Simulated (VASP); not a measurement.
# ZnCu2SnS4: formation energy of a point defect, part 2 of 2

Aim: the formation energy and local structure of a point defect in ZnCu2SnS4. The start is a cell from a database of measured crystal structures.

VASP 6.6.1, plane waves and PAW; the level of theory is named at each step.

So far. Step 5 (Relaxing the atoms): The run ended after 3 ionic steps, 0.008 eV below its first step, once the forces on the free atoms met EDIFFG = -0.03. Step 5 (Relaxing the atoms): Energy at zero smearing: -11.88250 eV.

## 6. The defect cell, charge 0 (continued)

Step by step:

```csv
step,energy less that of the first step (eV),largest force (eV/Å)
1,0.0000,1.5407
2,-0.3405,0.9193
3,-0.4739,1.1145
4,-0.6823,0.8892
5,-0.8868,1.1434
6,-1.1114,0.8120
7,-1.3727,0.8549
8,-1.4995,1.0431
9,-1.5018,1.1972
10,-1.6661,0.9521
11,-1.7383,0.9816
12,-1.8644,0.7890
13,-1.8861,0.8997
14,-2.0164,0.7403
15,-2.1014,0.7425
16,-2.2046,0.7966
```

The atoms that moved most (Å):

```csv
atom,dx,dy,dz,length
O33,-0.246,-0.522,-0.625,0.851
S19,0.503,-0.048,-0.049,0.508
Zn7,0.020,0.022,-0.411,0.412
S25,-0.322,0.196,-0.063,0.382
Cu11,0.180,-0.014,0.295,0.346
Sn3,-0.094,0.269,0.049,0.289
Cu16,0.237,-0.038,0.023,0.241
S24,-0.091,0.021,0.205,0.226
```

Final coordinates:

```
Sn Zn Cu S O
1.0
     0.00000    0.00000   10.79658
     5.41072   -5.41072    0.00000
     5.41072    5.41072  -10.79658
Sn Zn Cu S O
4 4 8 16 1
Direct
  0.49909 0.00630 0.00018
  0.47976 0.01339 0.48178
  0.02504 0.46743 0.02246
  0.99503 0.49474 0.49624
  0.49827 0.24454 0.24642
  0.50440 0.25328 0.75121
  0.96587 0.74981 0.25393
  0.99497 0.74589 0.75504
  0.49210 0.74950 0.24740
  0.51616 0.74803 0.75122
  0.03894 0.26568 0.26202
  0.01066 0.24809 0.74264
  0.00181 0.99143 0.99584
  0.99981 0.00636 0.49666
  0.50692 0.49331 0.00240
  0.52916 0.52046 0.52160
  0.63699 0.98867 0.26323
  0.62455 0.99868 0.75036
  0.16801 0.54313 0.30052
  0.13206 0.49698 0.75812
  0.62997 0.75220 0.49711
  0.61147 0.74108 0.98642
  0.12880 0.23679 0.49171
  0.13443 0.22234 0.98438
  0.09851 0.95978 0.22838
  0.11202 0.99407 0.73783
  0.60799 0.50515 0.23634
  0.63775 0.49918 0.76187
  0.64210 0.26112 0.00668
  0.63434 0.26750 0.50184
  0.13390 0.73801 0.00888
  0.14342 0.75921 0.52003
  0.11615 0.27753 0.17781
```

The stop cut the electronic loop of the last step short, so that step is set aside; the step before it may be unsound too where the loop had begun to diverge.

The run met its time limit with a largest force of 0.80 eV/Å at its last finished step, so it is continued.

## 7. Going on with the relaxation

The relaxation goes on from where it stopped.

INCAR

```
SYSTEM = Zn4Cu8Sn4S16O
PREC = Normal
ENCUT = 400
EDIFF = 1E-05
NELM = 120
ISMEAR = 0
SIGMA = 0.05
LREAL = Auto
ALGO = Normal
METAGGA = R2SCAN
LASPH = .TRUE.
NBANDS = 152
LORBIT = 11
LWAVE = True
LCHARG = .TRUE.
KPAR = 4
IBRION = 2
NSW = 50
ISIF = 2
EDIFFG = -0.03
POTIM = 0.25
MAXMIX = 40
ISYM = 0
```

POSCAR

```
Zn4Cu8Sn4S16O
1.0
    0.0000000000      0.0000000000     10.7965798410
    5.4107183828     -5.4107205756      0.0000000000
    5.4107205756      5.4107183828    -10.7965798410
Sn Zn Cu S O
4 4 8 16 1
Direct
    0.4990904111      0.0063023684      0.0001828389
    0.4797571941      0.0133941928      0.4817774359
    0.0250436820      0.4674340483      0.0224625995
    0.9950276116      0.4947396451      0.4962391866
    0.4982703576      0.2445389866      0.2464190917
    0.5043964439      0.2532783794      0.7512104185
    0.9658700471      0.7498097623      0.2539312046
    0.9949706656      0.7458885164      0.7550424827
    0.4920957505      0.7495033360      0.2473990498
    0.5161645463      0.7480264659      0.7512149767
    0.0389413366      0.2656783115      0.2620228079
    0.0106640856      0.2480855097      0.7426396456
    0.0018097293      0.9914321516      0.9958435672
    0.9998135272      0.0063574863      0.4966615807
    0.5069242807      0.4933072104      0.0023996655
    0.5291595859      0.5204558745      0.5216035388
    0.6369895803      0.9886652089      0.2632293880
    0.6245498893      0.9986813122      0.7503600452
    0.1680067581      0.5431314264      0.3005175065
    0.1320576109      0.4969838163      0.7581166112
    0.6299700072      0.7522048193      0.4971099366
    0.6114724298      0.7410812641      0.9864217854
    0.1287985745      0.2367876632      0.4917064963
    0.1344310916      0.2223445344      0.9843827761
    0.0985133600      0.9597791733      0.2283828395
    0.1120206949      0.9940651880      0.7378272565
    0.6079927328      0.5051511751      0.2363402851
    0.6377498690      0.4991835475      0.7618741335
    0.6420956097      0.2611208286      0.0066808843
    0.6343416199      0.2675017916      0.5018434032
    0.1338995369      0.7380108878      0.0088777916
    0.1434192738      0.7592112297      0.5200329187
    0.1161505763      0.2775321684      0.1778105515
```

KPOINTS

```
Automatic mesh
0
Gamma
2 2 2
0 0 0
```

Potentials, in the order of the species: Sn, Zn, Cu, S and O (PBE family, release 64).

Started as:

```console
$ mpirun -np 4 vasp_std
```

It took 51 min on 4 MPI ranks of Intel Xeon 6975P-C (Granite Rapids), shared host; peak memory 3 GiB.

The run was stopped at its time limit, so it gives no result of its own.

## 8. The defect cell, charge 2

This cell carries charge +2, set by NELECT and balanced by a uniform background.

INCAR: that of step 7 with these lines changed.

```diff
@@ -11,2 +11,3 @@
 LASPH = .TRUE.
+NELECT = 252
 NBANDS = 152
@@ -14,3 +15,3 @@
 LWAVE = True
-LCHARG = .TRUE.
+LCHARG = .FALSE.
 KPAR = 4
@@ -20,3 +21,3 @@
 EDIFFG = -0.03
-POTIM = 0.25
+POTIM = 0.4
 MAXMIX = 40
```

POSCAR

```
Zn4Cu8Sn4S16O
1.0
    0.0000000000      0.0000000000     10.7965798410
    5.4107183828     -5.4107205756      0.0000000000
    5.4107205756      5.4107183828    -10.7965798410
Sn Zn Cu S O
4 4 8 16 1
Direct
    0.5000000000      0.0000000000      0.0000000000
    0.4998105400      0.0017758300      0.4988057900
    0.0042851800      0.5009894800      0.0062406100
    0.0000000000      0.5000000000      0.5000000000
    0.4894858600      0.2441609300      0.2429478200
    0.5000000000      0.2500000000      0.7500000000
    0.0000000000      0.7500000000      0.2500000000
    0.0000000000      0.7500000000      0.7500000000
    0.5000000000      0.7500000000      0.2500000000
    0.5000000000      0.7500000000      0.7500000000
    0.9961787400      0.2477809500      0.2466211700
    0.0000000000      0.2500000000      0.7500000000
    0.0000064800      0.9985467300      0.9978280800
    0.0000000000      0.0000000000      0.5000000000
    0.5000000000      0.5000000000      0.0000000000
    0.5086186400      0.4950876900      0.5031717500
    0.6318766100      0.9968475100      0.2610004700
    0.6318766100      0.9968475100      0.7610004700
    0.1305947400      0.4921804400      0.2585241700
    0.1318766100      0.4968475100      0.7610004700
    0.6259713800      0.7389995300      0.4968475100
    0.6259713800      0.7389995300      0.9968475100
    0.1259713800      0.2389995300      0.4968475100
    0.1219066100      0.2327465500      0.9908830200
    0.1160086500      0.0076487500      0.2400697800
    0.1098756600      0.0031524900      0.7389995300
    0.6098756600      0.5031524900      0.2389995300
    0.6098756600      0.5031524900      0.7389995300
    0.6322763500      0.2610004700      0.0031524900
    0.6384667000      0.2666813200      0.5046493900
    0.1322763500      0.7610004700      0.0031524900
    0.1322763500      0.7610004700      0.5031524900
    0.2450963300      0.2520696100      0.2488231200
```

KPOINTS is that of step 7.

Started as:

```console
$ mpirun -np 4 vasp_std
```

Wall time 36 min (4 MPI ranks); peak memory 3 GiB.

The run was stopped at its time limit, so it gives no result of its own.

## 9. Outcome

| Item | Value |
| --- | --- |
| result | none |

**Reading.** The session ends without its result: «relax the defect» met its time limit; «relax the defect» at charge +2 met its time limit.

[Lines on the potential files, build, host, timing and source positions are cut from VASP's logs without a mark.]

[Logs are printed without paths, hosts, clocks, repeated set-up lines and the standing remarks that a program may print on its own settings, such as how far it seeks lower states.]

[Hosts, paths, dates, database ids (printed as entryN), source tags and the programs' standing remarks are cut or masked in the printed files.]

[In band tables of VASP the shares of atoms and orbitals are scaled to a sum of 1 inside the atoms' spheres.]

[Runs that stopped without an error message from VASP are left out.]
